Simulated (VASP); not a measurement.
# MnCuO2 (C2/m) in VASP: settings compared

MnCuO2 is run at these levels: PBEsol+U, LDA+U; tasks: electric field gradients.

Everything below comes from runs of VASP 6.6.1. Logs are shortened: lines on timing, memory, paths and dates and some standing lists are left out, and cuts for length are marked.

**1. The cell of the first run**

The structure is monoclinic, space group C2/m (No. 12). The conventional cell has a = 5.575 Å, b = 2.893 Å, c = 5.875 Å, α = 90.00°, β = 103.97°, γ = 90.00°. Within 2.6 Å of Mn (site symmetry 2/m) lie 6 O at 1.94 to 2.25 Å. Cu (site symmetry 2/m) has 2 O at 1.83 Å within 2.4 Å. Within 2.4 Å of O (site symmetry m) lie 1 Cu at 1.83 Å and 3 Mn at 1.94 to 2.25 Å.

**2. Electric field gradients, PBEsol+U, collinear spin, ferromagnetic start**

Input file INCAR:

```
  PREC = Accurate
  ENCUT = 520
  EDIFF = 1E-8
  ISMEAR = -1
  SIGMA = 0.02
  LREAL = False
  LASPH = True
  NELM = 200
  ALGO = Normal
  ISIF = 2
  LWAVE = False
  LCHARG = False
  ISPIN = 2
  MAGMOM = 5 1 0 0
  LORBIT = 11
  LMAXMIX = 4
  LDAU = True
  LDAUTYPE = 2
  LDAUL = 2 2 -1
  LDAUU = 6 6 0
  LDAUJ = 0 0 0
  LDAUPRINT = 1
  GGA = PS
  LEFG = True
  NBANDS = 30
  GGA_COMPAT = False
```

Input file KPOINTS:

```
regular mesh
0
Gamma
  9 9 4
```

Input file POSCAR:

```
MnCuO2
1.0
    2.7876207775     -1.4463831600      0.0000000000
    2.7876207775      1.4463831600      0.0000000000
   -1.4182248592      0.0000000000      5.7007968161
Mn Cu O
1 1 2
Direct
    0.0000000000      0.0000000000      0.0000000000
    0.5000000000      0.5000000000      0.5000000000
    0.5950392200      0.5950392200      0.8200278100
    0.4049607800      0.4049607800      0.1799721900
```

Potentials or basis: VASP PAW PBE potentials, release 64 (Mn_pv, Cu, O).

Command:

```sh
cat potpaw_PBE.64/Mn_pv/POTCAR potpaw_PBE.64/Cu/POTCAR potpaw_PBE.64/O/POTCAR > POTCAR
mpirun -np 1 vasp_std > vasp.out
```

OUTCAR:

```text
PREC = Accurate
   ENCUT = 520
   EDIFF = 1E-8
   ISMEAR = -1
   LREAL = False
   LASPH = True
   NELM = 200
   ISIF = 2
   ISPIN = 2
   LORBIT = 11
   GGA = PS

 ion  position               nearest neighbor table
   1  0.000  0.000  0.000-   3 1.94   3 1.94   4 1.94   4 1.94   3 2.25   4 2.25
   2  0.500  0.500  0.500-   3 1.83   4 1.83
   3  0.595  0.595  0.820-   2 1.83   1 1.94   1 1.94   1 2.25
   4  0.405  0.405  0.180-   2 1.83   1 1.94   1 1.94   1 2.25

  LATTYP: Found a base centered monoclinic cell.
 ALAT       =     5.5752415550
 B/A-ratio  =     0.5188593699
 C/A-ratio  =     1.0536869420
 COS(beta)  =    -0.2414180885

  Lattice vectors:

 A1 = (   2.7876207775,  -1.4463831600,   0.0000000000)
 A2 = (   2.7876207775,   1.4463831600,   0.0000000000)
 A3 = (  -1.4182248592,   0.0000000000,   5.7007968161)

Analysis of symmetry for initial positions (statically):
=====================================================================
 Subroutine PRICEL returns:
 Original cell was already a primitive cell.

 Routine SETGRP: Setting up the symmetry group for a
 base centered monoclinic supercell.

 Subroutine GETGRP returns: Found  4 space group operations
 (whereof  4 operations were pure point group operations)
 out of a pool of  4 trial point group operations.

The static configuration has the point symmetry C_2h.

Analysis of symmetry for dynamics (positions and initial velocities):
=====================================================================
 Subroutine PRICEL returns:
 Original cell was already a primitive cell.

 Routine SETGRP: Setting up the symmetry group for a
 base centered monoclinic supercell.

 Subroutine GETGRP returns: Found  4 space group operations
 (whereof  4 operations were pure point group operations)
 out of a pool of  4 trial point group operations.

The dynamic configuration has the point symmetry C_2h.

Analysis of structural, dynamic, and magnetic symmetry:
=====================================================================
 Subroutine PRICEL returns:
 Original cell was already a primitive cell.

 Routine SETGRP: Setting up the symmetry group for a
 base centered monoclinic supercell.

 Subroutine GETGRP returns: Found  4 space group operations
 (whereof  4 operations were pure point group operations)
 out of a pool of  4 trial point group operations.

The overall configuration has the point symmetry C_2h.

 Subroutine INISYM returns: Found  4 space group operations
 (whereof  4 operations are pure point group operations),
 and found     1 'primitive' translations

----------------------------------------------------------------------------------------

                                     Primitive cell

  volume of cell :      45.9709

  direct lattice vectors                    reciprocal lattice vectors
     2.787620777 -1.446383160  0.000000000     0.179364426 -0.345689865  0.044621672
     2.787620777  1.446383160  0.000000000     0.179364426  0.345689865  0.044621672
    -1.418224859  0.000000000  5.700796816     0.000000000  0.000000000  0.175414075

  length of vectors
     3.140518085  3.140518085  5.874559225     0.392000222  0.392000222  0.175414075

  position of ions in fractional coordinates (direct lattice)
     0.000000000  0.000000000  0.000000000
     0.500000000  0.500000000  0.500000000
     0.595039220  0.595039220  0.820027810
     0.404960780  0.404960780  0.179972190

  ion indices of the primitive-cell ions
   primitive index   ion index
                 1           1
                 2           2
                 3           3
                 4           4

----------------------------------------------------------------------------------------

 KPOINTS: regular mesh

[... 134 lines left out ...]
  o =  0.2343  v =  0.0000  0.0000  0.0000  0.0000  0.0000 -0.5887  0.8084  0.0000  0.0000  0.0000      0.0000  0.0000  0.0000  0.0000  0.0000  0.0000  0.0000  0.0000  0.0000  0.0000
  o =  0.5296  v =  0.5703 -0.8214  0.0000  0.0000  0.0000  0.0000  0.0000  0.0000  0.0000  0.0000      0.0000  0.0000  0.0000  0.0000  0.0000  0.0000  0.0000  0.0000  0.0000  0.0000
  o =  0.9584  v =  0.0000  0.0000  0.8229  0.4668 -0.3239  0.0000  0.0000  0.0000  0.0000  0.0000      0.0000  0.0000  0.0000  0.0000  0.0000  0.0000  0.0000  0.0000  0.0000  0.0000
  o =  0.9593  v = -0.8214 -0.5703  0.0000  0.0000  0.0000  0.0000  0.0000  0.0000  0.0000  0.0000      0.0000  0.0000  0.0000  0.0000  0.0000  0.0000  0.0000  0.0000  0.0000  0.0000
  o =  0.9678  v =  0.0000  0.0000 -0.5630  0.5934 -0.5752  0.0000  0.0000  0.0000  0.0000  0.0000      0.0000  0.0000  0.0000  0.0000  0.0000  0.0000  0.0000  0.0000  0.0000  0.0000
  o =  0.9879  v =  0.0000  0.0000 -0.0763  0.6557  0.7511  0.0000  0.0000  0.0000  0.0000  0.0000      0.0000  0.0000  0.0000  0.0000  0.0000  0.0000  0.0000  0.0000  0.0000  0.0000

atom =   2  type =  2  l = 2

 onsite density matrix

spin component  1

  0.9540 -0.0016  0.0000  0.0000  0.0000
 -0.0016  0.9563  0.0000  0.0000  0.0000
  0.0000  0.0000  0.8764 -0.0057 -0.0022
  0.0000  0.0000 -0.0057  0.9659  0.0004
  0.0000  0.0000 -0.0022  0.0004  0.9533

spin component  2

  0.9548  0.0007  0.0000  0.0000  0.0000
  0.0007  0.9713  0.0000  0.0000  0.0000
  0.0000  0.0000  0.8804 -0.0060 -0.0010
  0.0000  0.0000 -0.0060  0.9719  0.0006
  0.0000  0.0000 -0.0010  0.0006  0.9544

 occupancies and eigenvectors

  o =  0.8760  v =  0.0000  0.0000  0.9976  0.0636  0.0282  0.0000  0.0000  0.0000  0.0000  0.0000      0.0000  0.0000  0.0000  0.0000  0.0000  0.0000  0.0000  0.0000  0.0000  0.0000
  o =  0.8800  v =  0.0000  0.0000  0.0000  0.0000  0.0000  0.0000  0.0000  0.9978  0.0655  0.0128      0.0000  0.0000  0.0000  0.0000  0.0000  0.0000  0.0000  0.0000  0.0000  0.0000
  o =  0.9532  v = -0.8840 -0.4675  0.0000  0.0000  0.0000  0.0000  0.0000  0.0000  0.0000  0.0000      0.0000  0.0000  0.0000  0.0000  0.0000  0.0000  0.0000  0.0000  0.0000  0.0000
  o =  0.9534  v =  0.0000  0.0000  0.0257  0.0397 -0.9989  0.0000  0.0000  0.0000  0.0000  0.0000      0.0000  0.0000  0.0000  0.0000  0.0000  0.0000  0.0000  0.0000  0.0000  0.0000
  o =  0.9544  v =  0.0000  0.0000  0.0000  0.0000  0.0000  0.0000  0.0000  0.0102  0.0398 -0.9992      0.0000  0.0000  0.0000  0.0000  0.0000  0.0000  0.0000  0.0000  0.0000  0.0000
  o =  0.9548  v =  0.0000  0.0000  0.0000  0.0000  0.0000 -0.9991  0.0428  0.0000  0.0000  0.0000      0.0000  0.0000  0.0000  0.0000  0.0000  0.0000  0.0000  0.0000  0.0000  0.0000
  o =  0.9571  v = -0.4675  0.8840  0.0000  0.0000  0.0000  0.0000  0.0000  0.0000  0.0000  0.0000      0.0000  0.0000  0.0000  0.0000  0.0000  0.0000  0.0000  0.0000  0.0000  0.0000
  o =  0.9663  v =  0.0000  0.0000 -0.0646  0.9972  0.0380  0.0000  0.0000  0.0000  0.0000  0.0000      0.0000  0.0000  0.0000  0.0000  0.0000  0.0000  0.0000  0.0000  0.0000  0.0000
  o =  0.9714  v =  0.0000  0.0000  0.0000  0.0000  0.0000  0.0428  0.9991  0.0000  0.0000  0.0000      0.0000  0.0000  0.0000  0.0000  0.0000  0.0000  0.0000  0.0000  0.0000  0.0000
  o =  0.9724  v =  0.0000  0.0000  0.0000  0.0000  0.0000  0.0000  0.0000 -0.0659  0.9971  0.0390      0.0000  0.0000  0.0000  0.0000  0.0000  0.0000  0.0000  0.0000  0.0000  0.0000

 number of electron      35.9999993 magnetization       3.9999947

 Free energy of the ion-electron system (eV)
  ---------------------------------------------------
  ext. energy  EPLUGINS =         0.00000000
  ---------------------------------------------------
  free energy    TOTEN  =       -24.69072928 eV

  energy without entropy =      -24.69072928  energy(sigma->0) =      -24.69072928

 E-fermi :   4.8824     XC(G=0): -11.4513

 val. band max:        4.5810402629   @ k =   0.0000   0.0000   0.0000
 cond. band min:       5.2105386555   @ k =  -0.2222   0.1111   0.5000
 fundamental gap:      0.6294983926
 Fermi energy:         4.8823636217

 spin component 1

 k-point     1 :       0.0000    0.0000    0.0000
  band No.  band energies     occupation
      1     -46.0054      1.00000
      2     -45.9615      1.00000
      3     -45.6659      1.00000
      4     -14.8551      1.00000
      5     -13.3133      1.00000
      6      -3.8734      1.00000
[... 1577 lines left out ...]
     29      20.7384      0.00000
     30      23.2412      0.00000

 [... further k-points ...]

------------------------ aborting loop because EDIFF is reached ----------------------------------------

  FORCE on cell =-STRESS in cart. coord.  units (eV):
  Direction    XX          YY          ZZ          XY          YZ          ZX
  --------------------------------------------------------------------------------------
  -------------------------------------------------------------------------------------
  Total        0.4611400      1.4001753     -0.4878774      0.0000000      0.0000000     -0.3820991
  in kB       16.0716610     48.7989387    -17.0035150      0.0000000      0.0000000    -13.3169269
  external PRESSURE =      15.9556949 kB  Pullay stress =       0.0000000 kB

 VOLUME and BASIS-vectors are now :
 -----------------------------------------------------------------------------
  energy-cutoff  :      520.00
  volume of cell :       45.97
      direct lattice vectors                 reciprocal lattice vectors
     2.787620777 -1.446383160  0.000000000     0.179364426 -0.345689865  0.044621672
     2.787620777  1.446383160  0.000000000     0.179364426  0.345689865  0.044621672
    -1.418224859  0.000000000  5.700796816     0.000000000  0.000000000  0.175414075

 POSITION                                       TOTAL-FORCE (eV/Angst)
 -----------------------------------------------------------------------------------
      0.00000      0.00000      0.00000         0.000000     -0.000000      0.000000
      2.07851      0.00000      2.85040         0.000000      0.000000      0.000000
      2.15450      0.00000      4.67481         0.177677      0.000000     -0.452993
      2.00251      0.00000      1.02598        -0.177677      0.000000      0.452993
 -----------------------------------------------------------------------------------
    total drift:                                0.000000     -0.000000      0.000000

  FREE ENERGIE OF THE ION-ELECTRON SYSTEM (eV)
  ---------------------------------------------------
  free  energy   TOTEN  =       -24.6907292848 eV

  energy  without entropy=      -24.6907292842  energy(sigma->0) =      -24.69072928

 Electric field gradients (V/A^2)
---------------------------------------------------------------------
 ion       V_xx      V_yy      V_zz      V_xy      V_xz      V_yz
---------------------------------------------------------------------
   1      -7.943   -16.361    24.305     0.000    -2.321    -0.000
   2      42.224    55.274   -97.498    -0.000    -1.709     0.000
   3     -30.253     3.549    26.703     0.000   -18.951    -0.000
   4     -30.253     3.549    26.703    -0.000   -18.951     0.000
---------------------------------------------------------------------

 Electric field gradients after diagonalization (V/A^2)
 (convention: |V_zz| > |V_xx| > |V_yy|)
----------------------------------------------------------------------
 ion       V_xx      V_yy      V_zz     asymmetry (V_yy - V_xx)/ V_zz
----------------------------------------------------------------------
   1     -16.361    -8.110    24.471       0.337
   2      55.274    42.245   -97.519       0.134
   3      32.433     3.549   -35.982       0.803
   4      32.433     3.549   -35.982       0.803
----------------------------------------------------------------------

           NMR quadrupolar parameters

 Cq : quadrupolar parameter    Cq=e*Q*V_zz/h
 eta: asymmetry parameters     (V_yy - V_xx)/ V_zz
 Q  : nuclear electric quadrupole moment in mb (millibarn)
----------------------------------------------------------------------
 ion       Cq(MHz)       eta       Q (mb)
----------------------------------------------------------------------
   1       0.059       0.337       1.000
   2      -0.236       0.134       1.000
   3      -0.087       0.803       1.000
   4      -0.087       0.803       1.000
----------------------------------------------------------------------

 total charge

# of ion       s       p       d       tot
------------------------------------------
    1        0.303   6.344   4.840  11.487
    2        0.412   0.313   9.414  10.140
    3        1.552   3.475   0.000   5.027
    4        1.552   3.475   0.000   5.027
--------------------------------------------------
tot          3.818  13.608  14.255  31.681

 magnetization (x)

# of ion       s       p       d       tot
------------------------------------------
    1        0.036   0.034   3.933   4.003
    2        0.009   0.006  -0.027  -0.013
    3        0.004  -0.053   0.000  -0.049
    4        0.004  -0.053   0.000  -0.049
--------------------------------------------------
tot          0.052  -0.067   3.906   3.891
```

Wall time 7.6 min (1 thread of Intel Xeon 8259CL, shared host); peak memory 0.33 GiB.

Results:

```yaml
Free_energy: -24.6907 eV
Pressure: 1.6 GPa
Largest_force: 0.487 eV/Å
Band_gap_on_the_k_mesh: 0.63 eV (least direct gap 1.22 eV)
Net_moment: 4.00 μB per cell
Site_moments: Mn +4.00; Cu -0.01; O -0.05 μB
Largest_electric_field_gradient_by_atom: Mn +24.5; Cu -97.5; O -36.0 V/Å²
Valence_electrons_inside_the_program's_atomic_spheres: Mn 11.49; Cu 10.14; O 5.03
```

Forces in eV/Å, atoms in the order of the input:
```
Mn   0.000  0.000  0.000
Cu   0.000  0.000  0.000
O    0.178  0.000 -0.453
O   -0.178  0.000  0.453
```

Levels at points of the mesh, in eV from the valence-band top:
Spin up:
```
           k point  band 18  band 19  band 20  band 21  band 22  band 23
(0.00, 0.00, 0.00)    -2.18    -2.11     0.00     2.00     2.31     6.50
(0.00, 0.00, 0.50)    -1.16    -1.07    -0.53     1.73     3.87     5.00
```
Spin down:
```
           k point  band 13  band 14  band 15  band 16  band 17  band 18  band 19  band 20
(0.00, 0.00, 0.00)    -2.29    -2.29    -2.16    -2.08     2.12     3.82     3.97     4.27
(0.00, 0.00, 0.50)    -3.01    -2.73    -1.28    -1.09     3.64     3.87     3.87     3.97
```

Electric field gradients, principal values (V/Å²):
```csv
atom,least,middle,greatest (by size)
1 Mn,-8.110,-16.361,24.471
2 Cu,42.245,55.274,-97.519
3 O,3.549,32.433,-35.982
4 O,3.549,32.433,-35.982
```

Eigenvalues of the final occupation matrices:
| site | spin | trace | eigenvalues |
| --- | --- | --- | --- |
| site 1 d | 1 | 4.40 | 0.53 0.96 0.96 0.97 0.99 |
| site 1 d | 2 | 0.46 | 0.03 0.04 0.05 0.11 0.23 |
| site 2 d | 1 | 4.71 | 0.88 0.95 0.95 0.96 0.97 |
| site 2 d | 2 | 4.73 | 0.88 0.95 0.95 0.97 0.97 |

Caveat: the stress differs along the axes, from -2 to 5 GPa; without QUAD_EFG the Cq values of the log hold for a quadrupole moment of 1 mb, not for the nuclei; the PAW data sets were made with another functional, which shifts forces and pressure a little.

(Continued in part 2 of 2.)
